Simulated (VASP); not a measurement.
# SrTl (P4mm) in VASP: a series of runs, part 3 of 3

VASP 6.6.1. Earlier steps stand in the parts before.

**6. Single point, PBEsol**

INCAR

```
SYSTEM = SrTl
  ALGO = Fast
  EDIFF = 1E-6
  ENCUT = 520
  GGA = PS
  ISIF = 2
  ISMEAR = 0
  LASPH = .TRUE.
  LCHARG = .FALSE.
  LREAL = .FALSE.
  LWAVE = .FALSE.
  NBANDS = 18
  NELM = 60
  PREC = Accurate
  SIGMA = 0.15
```

KPOINTS

```
k-points
0
G
  12 12 12
  0 0 0
```

POSCAR

```
SrTl
1.0
    4.0320000000      0.0000000000      0.0000000000
    0.0000000000      4.0320000000      0.0000000000
    0.0000000000      0.0000000000      4.0320000000
Sr Tl
1 1
Direct
   -0.0775049603      0.0000000000      0.0000000000
    0.5000000000      0.5000000000      0.5000000000
```

Potentials or basis: VASP PAW PBE potentials, release 64 (Sr_sv, Tl_d).

Command:

```bash
$ cat potpaw_PBE.64/Sr_sv/POTCAR potpaw_PBE.64/Tl_d/POTCAR > POTCAR
$ mpirun -np 1 vasp_std > vasp.out
```

OUTCAR:

```text
SYSTEM = SrTl
   EDIFF = 1E-6
   ENCUT = 520
   GGA = PS
   ISIF = 2
   ISMEAR = 0
   LASPH = .TRUE.
   LREAL = .FALSE.
   NELM = 60
   PREC = Accurate

 ion  position               nearest neighbor table
   1  0.922  0.000  0.000-   2 3.32   2 3.32   2 3.32   2 3.32   2 3.68   2 3.68   2 3.68   2 3.68

   2  0.500  0.500  0.500-   1 3.32   1 3.32   1 3.32   1 3.32   1 3.68   1 3.68   1 3.68   1 3.68

  LATTYP: Found a simple cubic cell.
 ALAT       =     4.0320000000

  Lattice vectors:

 A1 = (   4.0320000000,   0.0000000000,   0.0000000000)
 A2 = (   0.0000000000,   4.0320000000,   0.0000000000)
 A3 = (   0.0000000000,   0.0000000000,   4.0320000000)

Analysis of symmetry for initial positions (statically):
=====================================================================
 Subroutine PRICEL returns:
 Original cell was already a primitive cell.

 Routine SETGRP: Setting up the symmetry group for a
 simple cubic supercell.

 Subroutine GETGRP returns: Found  8 space group operations
 (whereof  8 operations were pure point group operations)
 out of a pool of 48 trial point group operations.

The static configuration has the point symmetry C_4v.

Analysis of symmetry for dynamics (positions and initial velocities):
=====================================================================
 Subroutine PRICEL returns:
 Original cell was already a primitive cell.

 Routine SETGRP: Setting up the symmetry group for a
 simple cubic supercell.

 Subroutine GETGRP returns: Found  8 space group operations
 (whereof  8 operations were pure point group operations)
 out of a pool of 48 trial point group operations.

The dynamic configuration has the point symmetry C_4v.

 Subroutine INISYM returns: Found  8 space group operations
 (whereof  8 operations are pure point group operations),
 and found     1 'primitive' translations

----------------------------------------------------------------------------------------

                                     Primitive cell

  volume of cell :      65.5483

  direct lattice vectors                    reciprocal lattice vectors
     4.032000000  0.000000000  0.000000000     0.248015873  0.000000000  0.000000000
     0.000000000  4.032000000  0.000000000     0.000000000  0.248015873  0.000000000
     0.000000000  0.000000000  4.032000000     0.000000000  0.000000000  0.248015873

  length of vectors
     4.032000000  4.032000000  4.032000000     0.248015873  0.248015873  0.248015873

  position of ions in fractional coordinates (direct lattice)
     0.922495040  0.000000000  0.000000000
     0.500000000  0.500000000  0.500000000

  ion indices of the primitive-cell ions
   primitive index   ion index
                 1           1
                 2           2

----------------------------------------------------------------------------------------

 KPOINTS: k-points

Automatic generation of k-mesh.
 Grid dimensions read from file:
 generate k-points for:   12   12   12

 Generating k-lattice:

  Cartesian coordinates                     Fractional coordinates (reciprocal lattice)
     0.020667989  0.000000000  0.000000000     0.083333333  0.000000000  0.000000000
     0.000000000  0.020667989  0.000000000     0.000000000  0.083333333  0.000000000
     0.000000000  0.000000000  0.020667989     0.000000000  0.000000000  0.083333333

  Length of vectors
     0.020667989  0.020667989  0.020667989

  Shift w.r.t. Gamma in fractional coordinates (k-lattice)
     0.000000000  0.000000000  0.000000000

 Subroutine IBZKPT returns following result:
 ===========================================

 Found    196 irreducible k-points:

 Following reciprocal coordinates:
            Coordinates               Weight
  0.000000  0.000000  0.000000      1.000000
  0.083333  0.000000  0.000000      2.000000
  0.000000  0.083333  0.000000      4.000000
  0.166667  0.000000  0.000000      2.000000
  0.000000  0.166667  0.000000      4.000000
  0.250000  0.000000  0.000000      2.000000
[... 16 lines left out ...]
  0.000000  0.333333  0.083333      8.000000
  0.083333  0.000000  0.333333      8.000000
 [... further k-points ...]
   k-points           NKPTS =    196   k-points in BZ     NKDIM =    196   number of bands    NBANDS=     18
   number of dos      NEDOS =    301   number of ions     NIONS =      2
   total plane-waves  NPLWV =  27000
   dimension x,y,z NGX =    30 NGY =   30 NGZ =   30
   dimension x,y,z NGXF=    60 NGYF=   60 NGZF=   60
   ions per type =               1   1
   NGX,Y,Z   is equivalent  to a cutoff of  12.37, 12.37, 12.37 a.u.
   NGXF,Y,Z  is equivalent  to a cutoff of  24.74, 24.74, 24.74 a.u.
 SYSTEM =  SrTl
   PREC   = accura    normal or accurate (medium, high low for compatibility)
   ISTART =      0    job   : 0-new  1-cont  2-samecut
   ICHARG =      2    charge: 1-file 2-atom 10-const
   ISPIN  =      1    spin polarized calculation?
   LNONCOLLINEAR =      F non collinear calculations
   LSORBIT =      F    spin-orbit coupling
   LASPH  =      T    aspherical Exc in radial PAW
   ENCUT  =  520.0 eV  38.22 Ry    6.18 a.u.   7.50  7.50  7.50*2*pi/ulx,y,z
   NELM   =     60;   NELMIN=  2; NELMDL= -5     # of ELM steps
   EDIFF  = 0.1E-05   stopping-criterion for ELM
   LREAL  =      F    real-space projection
[... 7 lines left out ...]
   TEBEG  =    0.0;   TEEND  =   0.0 temperature during run
   PSTRESS=    0.0 pullay stress
   NELECT =      23.0000    total number of electrons
   NUPDOWN=      -1.0000    fix difference up-down
   EMIN   =  10.00;   EMAX   =-10.00  energy-range for DOS
   EFERMI =   0.00;   METHOD = LEGACY
   ISMEAR =     0;   SIGMA  =   0.15  broadening in eV -4-tet -1-fermi 0-gaus
   EFERMI_NEDOS =   21; number of points for ismear=-14 and -15
   IALGO  =     68    algorithm
   IMIX   =      4    mixing-type and parameters
     AMIX     =   0.40;   BMIX     =  1.00
     AMIX_MAG =   1.60;   BMIX_MAG =  1.00
  volume/ion in A,a.u.               =      32.77       221.17
  Fermi-wavevector in a.u.,A,eV,Ry     =   1.154685  2.182039 18.140618  1.333298
  Thomas-Fermi vector in A             =   2.291320
   LORBIT       =      0    0 simple, 1 ext, 2 COOP (PROOUT), +10 PAW based schemes
   GGA     = PS    functional components
   LHFCALC =     F    Hartree Fock is set to
   AEXX    =    0.0000 exact exchange contribution
   IVDW    =     0    specifies the selected vdW correction
   LEPSILON=     F    determine dielectric tensor
   LRPA    =     F    only Hartree local field effects (RPA)
 non-spin polarized calculation
 RMM-DIIS sequential band-by-band and
 Gauss-broadening in eV      SIGMA  =   0.15
  energy-cutoff  :      520.00
  volume of cell :       65.55
 maximum number of plane-waves:      1791
 NGX is ok and might be reduce to    30
   NGX = 15   NGY = 15   NGZ = 15

 number of electron      23.0000008 magnetization

 Free energy of the ion-electron system (eV)
  ---------------------------------------------------
  ext. energy  EPLUGINS =         0.00000000
  ---------------------------------------------------
  free energy    TOTEN  =        -5.32236811 eV

  energy without entropy =       -5.30396575  energy(sigma->0) =       -5.31316693

 E-fermi :   4.3024     XC(G=0):  -9.4417

 val. band max:        4.2992307618   @ k =   0.1667   0.0833   0.0000
 cond. band min:       4.3135288286   @ k =   0.1667   0.4167   0.2500
 fundamental gap:      0.0142980668
 Fermi energy:         4.3024386654

 k-point     1 :       0.0000    0.0000    0.0000
  band No.  band energies     occupation
      1     -31.3837      2.00000
      2     -13.3655      2.00000
      3     -13.3655      2.00000
      4     -13.3615      2.00000
      5      -7.1663      2.00000
      6      -7.1490      2.00000
[... 10 lines left out ...]
     17       9.3924      0.00000
     18       9.4239      0.00000

 k-point     2 :       0.0833    0.0000    0.0000
  band No.  band energies     occupation
      1     -31.3830      2.00000
      2     -13.3776      2.00000
      3     -13.3646      2.00000
      4     -13.3646      2.00000
      5      -7.1651      2.00000
      6      -7.1387      2.00000
[... 10 lines left out ...]
     17       9.4549      0.00000
     18       9.5805      0.00000
[... 442 lines left out ...]
 k-point    24 :       0.0833    0.0000    0.3333
  band No.  band energies     occupation
      1     -31.3743      2.00000
      2     -13.5434      2.00000
      3     -13.3627      2.00000
      4     -13.3543      2.00000
      5      -7.1384      2.00000
      6      -7.0663      2.00000
[... 10 lines left out ...]
     17      10.3261      0.00000
     18      11.5296      0.00000

 [... further k-points ...]

------------------------ aborting loop because EDIFF is reached ----------------------------------------

  FORCE on cell =-STRESS in cart. coord.  units (eV):
  Direction    XX          YY          ZZ          XY          YZ          ZX
  --------------------------------------------------------------------------------------
  -------------------------------------------------------------------------------------
  Total       -0.0121859      0.2524285      0.2524285      0.0000000      0.0000000      0.0000000
  in kB       -0.2978557      6.1700317      6.1700317      0.0000000      0.0000000      0.0000000
  external PRESSURE =       4.0140692 kB  Pullay stress =       0.0000000 kB

 VOLUME and BASIS-vectors are now :
 -----------------------------------------------------------------------------
  energy-cutoff  :      520.00
  volume of cell :       65.55
      direct lattice vectors                 reciprocal lattice vectors
     4.032000000  0.000000000  0.000000000     0.248015873  0.000000000  0.000000000
     0.000000000  4.032000000  0.000000000     0.000000000  0.248015873  0.000000000
     0.000000000  0.000000000  4.032000000     0.000000000  0.000000000  0.248015873

 POSITION                                       TOTAL-FORCE (eV/Angst)
 -----------------------------------------------------------------------------------
      3.71950      0.00000      0.00000         0.593834      0.000000     -0.000000
      2.01600      2.01600      2.01600        -0.593834     -0.000000      0.000000
 -----------------------------------------------------------------------------------
    total drift:                               -0.001887      0.000000      0.000000

  FREE ENERGIE OF THE ION-ELECTRON SYSTEM (eV)
  ---------------------------------------------------
  free  energy   TOTEN  =        -5.3223681125 eV

  energy  without entropy=       -5.3039657507  energy(sigma->0) =       -5.31316693
```

Wall time 2.5 min (1 thread of Oxide Virtual Turin-like, shared host); peak memory 0.32 GiB.

Results:

```yaml
Free_energy: -5.3224 eV
Pressure: 0.4 GPa
Largest_force: 0.594 eV/Å
Band_gap_on_the_k_mesh: zero (an odd number of electrons rules out a gap without spin polarisation)
```

Forces on the atoms (eV/Å):
```
Sr   0.594  0.000  0.000
Tl  -0.594  0.000  0.000
```

Caveat: the cell differs from its parent crystal (all Sr atoms moved +0.312 Å, as atom 1 towards its neighbour atom 1 (Sr) at 4.032 Å); the PAW data sets were made with another functional, which shifts forces and pressure a little; spin-orbit coupling is left out, which moves the levels of the heavy elements.

**7. Single point, PBEsol**

INCAR

```
ALGO = Fast ; EDIFF = 1E-7
ENCUT = 520 ; GGA = PS
ISIF = 2 ; ISMEAR = 0
LASPH = True ; LCHARG = False
LREAL = False ; LWAVE = False
NBANDS = 18 ; NELM = 100
PREC = Accurate ; SIGMA = 0.15
```

KPOINTS

```
k-points
0
Gamma
  12 12 12
```

Edit POSCAR of step 6 so:

```diff
@@ -8,3 +8,3 @@
 Direct
-   -0.0775049603      0.0000000000      0.0000000000
+   -0.0465029762      0.0000000000      0.0000000000
     0.5000000000      0.5000000000      0.5000000000
```

Command:

```bash
$ cat potpaw_PBE.64/Sr_sv/POTCAR potpaw_PBE.64/Tl_d/POTCAR > POTCAR
$ mpirun -np 1 vasp_std > vasp.out
```

It took 2.5 min on 1 thread of Oxide Virtual Turin-like, shared host; peak memory 0.32 GiB.

It converged, with:

```
Free energy            : -5.3821 eV
Pressure               : 0.0 GPa
Largest force          : 0.359 eV/Å
Band gap on the k mesh : zero (an odd number of electrons rules out a gap without spin polarisation)
```

Forces in eV/Å, atoms in the order of the input:
```
Sr   0.359  0.000  0.000
Tl  -0.359  0.000  0.000
```

Stress tensor (GPa, compression positive):
```
-0.21  0.00  0.00
 0.00  0.03  0.00
 0.00  0.00  0.03
```

Levels at points of the mesh, in eV from the Fermi level:
```tsv
k point	band 10	band 11	band 12	band 13	band 14	band 15
(0.00, 0.00, 0.00)	-7.91	1.08	1.22	2.87	2.87	3.09
(0.50, 0.00, 0.00)	-6.41	-2.98	1.59	1.62	1.62	5.07
(0.00, 0.50, 0.00)	-6.39	-2.99	1.59	1.61	1.67	5.10
(0.50, 0.50, 0.00)	-5.98	-0.85	-0.84	0.97	3.53	3.73
(0.00, 0.50, 0.50)	-6.00	-0.83	-0.83	0.95	3.70	3.70
(0.50, 0.50, 0.50)	-4.75	-1.44	-1.44	-1.41	4.31	4.31
```

Caveat: the cell differs from its parent crystal (all Sr atoms moved +0.188 Å, as atom 1 towards its neighbour atom 1 (Sr) at 4.032 Å); the PAW data sets were made with another functional, which shifts forces and pressure a little; spin-orbit coupling is left out, which moves the levels of the heavy elements.

**8. Summary**

| cell | further INCAR settings | gap on the mesh (eV) | pressure (GPa) | largest force (eV/Å) |
| --- | --- | --- | --- | --- |
| as given, atomic positions A | ALGO = Fast; EDIFF = 1e-06; NBANDS = 18 | none | 1.4 | 0.93 |
| as given, atomic positions B | ALGO = Fast; EDIFF = 1e-06; NBANDS = 18 | none | 0.7 | 0.71 |
| as given, atomic positions C | ALGO = Fast; EDIFF = 1e-06; NBANDS = 18 | none | 0.2 | 0.48 |
| as given, atomic positions D | ALGO = Fast; EDIFF = 1e-06; NBANDS = 18 | none | 1.1 | 0.82 |
| as given, atomic positions E | ALGO = Fast; EDIFF = 1e-06; NBANDS = 18 | none | 0.4 | 0.59 |
| as given, atomic positions F | ALGO = Fast; EDIFF = 1e-07; NBANDS = 18 | none | 0.0 | 0.36 |

Alike in all rows: task single point; level PBEsol; potentials or basis VASP PAW PBE potentials, release 64 (Sr_sv, Tl_d); no spin polarisation; k mesh 12 × 12 × 12; cutoff (eV) 520; smearing gaussian 0.15 eV.

Caveats: the PAW data sets were made with another functional, which shifts forces and pressure a little; spin-orbit coupling is left out, which moves the levels of the heavy elements.

Total energies depend on the potentials used, so only differences within one code and one set of settings carry meaning.

The gap in the log of VASP goes by the Fermi energy; the results here count the filled bands.